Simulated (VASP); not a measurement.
# Ir3Os (P1) in VASP: single point with PBEsol

Aim: the single point of Ir3Os with PBEsol.

Program: VASP 6.6.1. These are calculated values, not measurements. Logs are shortened: lines on timing, memory, paths and dates and some standing lists are left out, and cuts for length are marked.

## Step 1: The cell of the first run

The typed cell holds 4 atoms: a = 3.942 Å, b = 3.770 Å, c = 3.944 Å, α = 90.07°, β = 88.86°, γ = 91.01°.

## Step 2: Single point, PBEsol (atoms moved at random and the cell strained at random)

INCAR

```
SYSTEM = Ir3Os
  ALGO = Normal
  EDIFF = 1E-6
  ENCUT = 520
  GGA = PS
  ISIF = 2
  ISMEAR = 0
  LASPH = .True.
  LCHARG = .True.
  LELF = .True.
  LREAL = .False.
  LVHAR = .True.
  LWAVE = .False.
  NBANDS = 26
  NELM = 100
  PREC = Accurate
  SIGMA = 0.1
```

KPOINTS

```
k-points
0
Gamma
  10 10 10
  0 0 0
```

POSCAR

```
Ir3Os
1.0
    3.9417745302     -0.0339015313      0.0391733926
   -0.0339015313      3.7695732218     -0.0022703636
    0.0391733926     -0.0022703636      3.9436600864
Os Ir
1 3
Direct
    0.0147866182      0.0191056620     -0.0020425803
   -0.0204725796      0.4843428164      0.4778304675
    0.4942802554      0.5043970049      0.0266133141
    0.5114031073     -0.0078454834      0.4976013974
```

Potentials or basis: VASP PAW PBE potentials, release 64 (Os, Ir).

Launch:

```console
> cat potpaw_PBE.64/Os/POTCAR potpaw_PBE.64/Ir/POTCAR > POTCAR
> mpirun -np 1 vasp_std > vasp.out
```

OUTCAR:

```text
SYSTEM = Ir3Os
   EDIFF = 1E-6
   ENCUT = 520
   GGA = PS
   ISIF = 2
   ISMEAR = 0
   LASPH = .True.
   LREAL = .False.
   NELM = 100
   PREC = Accurate

 ion  position               nearest neighbor table
   1  0.015  0.019  0.998-   2 2.58   3 2.61   2 2.71   3 2.74   4 2.75   2 2.77   4 2.77   3 2.77
                             3 2.80   4 2.81   4 2.83   2 2.88
   2  0.980  0.484  0.478-   1 2.58   4 2.59   3 2.64   3 2.67   4 2.68   1 2.71   1 2.77   4 2.82
                             4 2.83   3 2.86   1 2.88   3 3.00
   3  0.494  0.504  0.027-   1 2.61   4 2.61   2 2.64   2 2.67   4 2.68   1 2.74   1 2.77   4 2.78
                             1 2.80   4 2.84   2 2.86   2 3.00
   4  0.511  0.992  0.498-   2 2.59   3 2.61   2 2.68   3 2.68   1 2.75   1 2.77   3 2.78   1 2.81
                             2 2.82   2 2.83   1 2.83   3 2.84

  LATTYP: Found a triclinic cell.
 ALAT       =     9.5487618027
 B/A-ratio  =     0.9158503721
 C/A-ratio  =     1.2151724831
 COS(alpha) =     0.0010731959
 COS(beta)  =     0.6791263015
 COS(gamma) =     0.7322552150

  Lattice vectors:

 A1 = (   3.8973292763,  -3.7989340259,  -7.8458764166)
 A2 = (   7.8443756678,  -0.0655326990,  -3.8653133012)
 A3 = (  -3.9523182528,  -7.5007041851,  -7.9219528382)

Analysis of symmetry for initial positions (statically):
=====================================================================
 Subroutine PRICEL returns:
 Original cell was already a primitive cell.

 Routine SETGRP: Setting up the symmetry group for a
 triclinic supercell.

 Subroutine GETGRP returns: Found  1 space group operations
 (whereof  1 operations were pure point group operations)
 out of a pool of  2 trial point group operations.

The static configuration has the point symmetry C_1 .

Analysis of symmetry for dynamics (positions and initial velocities):
=====================================================================
 Subroutine PRICEL returns:
 Original cell was already a primitive cell.

 Routine SETGRP: Setting up the symmetry group for a
 triclinic supercell.

 Subroutine GETGRP returns: Found  1 space group operations
 (whereof  1 operations were pure point group operations)
 out of a pool of  2 trial point group operations.

The dynamic configuration has the point symmetry C_1 .

 Subroutine INISYM returns: Found  1 space group operations
 (whereof  1 operations are pure point group operations),
 and found     1 'primitive' translations

[... 91 lines left out ...]
   ICHARG =      2    charge: 1-file 2-atom 10-const
   ISPIN  =      1    spin polarized calculation?
   LNONCOLLINEAR =      F non collinear calculations
   LSORBIT =      F    spin-orbit coupling
   LASPH  =      T    aspherical Exc in radial PAW
   ENCUT  =  520.0 eV  38.22 Ry    6.18 a.u.   7.33  7.01  7.33*2*pi/ulx,y,z
   NELM   =    100;   NELMIN=  2; NELMDL= -5     # of ELM steps
   EDIFF  = 0.1E-05   stopping-criterion for ELM
   LREAL  =      F    real-space projection
   EDIFFG = 0.1E-04   stopping-criterion for IOM
   NSW    =      0    number of steps for IOM
   IBRION =     -1    ionic relax: 0-MD 1-quasi-New 2-CG
   NFREE  =      0    steps in history (QN), initial steepest desc. (CG)
   ISIF   =      2    stress and relaxation
   ISYM   =      2    0-nonsym 1-usesym 2-fastsym
   POTIM  = 0.5000    time-step for ionic-motion
   TEBEG  =    0.0;   TEEND  =   0.0 temperature during run
   PSTRESS=    0.0 pullay stress
   NELECT =      35.0000    total number of electrons
   NUPDOWN=      -1.0000    fix difference up-down
   EMIN   =  10.00;   EMAX   =-10.00  energy-range for DOS
   EFERMI =   0.00;   METHOD = LEGACY
   ISMEAR =     0;   SIGMA  =   0.10  broadening in eV -4-tet -1-fermi 0-gaus
   EFERMI_NEDOS =   21; number of points for ismear=-14 and -15
   IALGO  =     38    algorithm
   IMIX   =      4    mixing-type and parameters
     AMIX     =   0.40;   BMIX     =  1.00
     AMIX_MAG =   1.60;   BMIX_MAG =  1.00
  volume/ion in A,a.u.               =      14.65        98.84
  Fermi-wavevector in a.u.,A,eV,Ry     =   1.378781  2.605518 25.865172  1.901036
  Thomas-Fermi vector in A             =   2.503811
   LORBIT       =      0    0 simple, 1 ext, 2 COOP (PROOUT), +10 PAW based schemes
   GGA     = PS    functional components
   LHFCALC =     F    Hartree Fock is set to
   AEXX    =    0.0000 exact exchange contribution
   IVDW    =     0    specifies the selected vdW correction
   LEPSILON=     F    determine dielectric tensor
   LRPA    =     F    only Hartree local field effects (RPA)
 non-spin polarized calculation
 Gauss-broadening in eV      SIGMA  =   0.10
  energy-cutoff  :      520.00
  volume of cell :       58.59
 maximum number of plane-waves:      1597
 NGX is ok and might be reduce to    30
   NGX = 15   NGY = 15   NGZ = 15

 number of electron      35.0000000 magnetization

 Free energy of the ion-electron system (eV)
  ---------------------------------------------------
  ext. energy  EPLUGINS =         0.00000000
  ---------------------------------------------------
  free energy    TOTEN  =       -41.07993367 eV

  energy without entropy =      -41.05779483  energy(sigma->0) =      -41.06886425

 E-fermi :   9.4670     XC(G=0): -13.8843

 val. band max:        9.4665755395   @ k =   0.4000   0.4000   0.1000
 cond. band min:       9.4688831158   @ k =   0.4000   0.2000   0.1000
 fundamental gap:      0.0023075763
 Fermi energy:         9.4670095238

 k-point     1 :       0.0000    0.0000    0.0000
  band No.  band energies     occupation
      1      -1.3614      2.00000
      2       1.8249      2.00000
      3       1.9149      2.00000
      4       1.9400      2.00000
      5       2.4426      2.00000
      6       2.4814      2.00000
[... 685 lines left out ...]
     25      16.7737      0.00000
     26      19.5073      0.00000

 [... further k-points ...]
[... 5 lines left out ...]
  --------------------------------------------------------------------------------------
  -------------------------------------------------------------------------------------
  Total       -5.4257472     -0.4131340     -5.6094432      2.1755236      1.0755948     -0.9595266
  in kB     -148.3758681    -11.2978216   -153.3993338     59.4932270     29.4138876    -26.2398131
  external PRESSURE =    -104.3576745 kB  Pullay stress =       0.0000000 kB

 VOLUME and BASIS-vectors are now :
 -----------------------------------------------------------------------------
  energy-cutoff  :      520.00
  volume of cell :       58.59
      direct lattice vectors                 reciprocal lattice vectors
     3.941774530 -0.033901531  0.039173393     0.253737495  0.002280462 -0.002519127
    -0.033901531  3.769573222 -0.002270364     0.002280462  0.265302608  0.000130082
     0.039173393 -0.002270364  3.943660086    -0.002519127  0.000130082  0.253596648

 POSITION                                       TOTAL-FORCE (eV/Angst)
 -----------------------------------------------------------------------------------
      0.09673      0.06925      3.93614        -0.596609     -1.072840     -0.344871
      3.86337      1.79147      1.92167         1.061079      1.030057      1.030583
      1.93228      1.88454      0.12317         0.399307     -0.118462     -1.393027
      2.00169      3.72153      1.98015        -0.863777      0.161245      0.707315
 -----------------------------------------------------------------------------------
    total drift:                                0.000059      0.000078      0.000356

  FREE ENERGIE OF THE ION-ELECTRON SYSTEM (eV)
  ---------------------------------------------------
  free  energy   TOTEN  =       -41.0799336706 eV

  energy  without entropy=      -41.0577948344  energy(sigma->0) =      -41.06886425
```

stdout:

```text
POSCAR found type information on POSCAR OsIr
 POSCAR found :  2 types and       4 ions
 scaLAPACK will be used
 -----------------------------------------------------------------------------
|                                                                             |
|                                                                             |
|     You enforced a specific xc type in the INCAR file but a different       |
|     I HOPE YOU KNOW WHAT YOU ARE DOING!                                     |
|                                                                             |
 -----------------------------------------------------------------------------

 LDA part: xc-table for (Slater+PW92), standard interpolation
 POSCAR, INCAR and KPOINTS ok, starting setup
 FFT: planning ... GRIDC
 FFT: planning ... GRID_SOFT
 FFT: planning ... GRID
 WAVECAR not read
 entering main loop
```

Run time: 12 min. Hardware: 1 thread of Intel Xeon Platinum 8259CL at 2.50GHz (Skylake/Cascade Lake), shared host; peak memory 0.73 GiB.

What came out:

```
Free energy            : -41.0799 eV
Pressure               : -10.4 GPa
Largest force          : 1.803 eV/Å
Band gap on the k mesh : zero (an odd number of electrons rules out a gap without spin polarisation)
```

Forces on the atoms (eV/Å):
```
Os  -0.597 -1.073 -0.345
Ir   1.061  1.030  1.031
Ir   0.399 -0.118 -1.393
Ir  -0.864  0.161  0.707
```

Levels at points of the mesh, in eV from the Fermi level:
```tsv
k point	band 16	band 17	band 18	band 19	band 20	band 21
(0.00, 0.00, 0.00)	0.96	1.34	1.37	1.70	1.75	1.99
(0.50, 0.00, 0.00)	-1.32	-1.06	-1.03	-0.10	0.43	1.45
(0.00, 0.50, 0.00)	-1.59	-1.21	-0.80	-0.38	0.19	1.10
(0.50, 0.50, 0.00)	-1.57	-1.28	-0.91	-0.66	-0.36	2.53
(0.00, 0.00, 0.50)	-1.22	-1.07	-0.97	-0.23	0.51	1.45
(0.50, 0.00, 0.50)	-2.01	-1.77	-1.19	-0.60	-0.53	2.05
(0.00, 0.50, 0.50)	-1.61	-1.46	-1.15	-0.71	-0.31	2.69
(0.50, 0.50, 0.50)	-0.55	0.52	0.71	0.95	1.04	1.20
```

Caveat: the cell differs from its parent crystal (atoms moved at random and the cell strained at random); the stress differs along the axes, from -15 to -1 GPa; the PAW data sets were made with another functional, which shifts forces and pressure a little; spin-orbit coupling is left out, which moves the levels of the heavy elements.
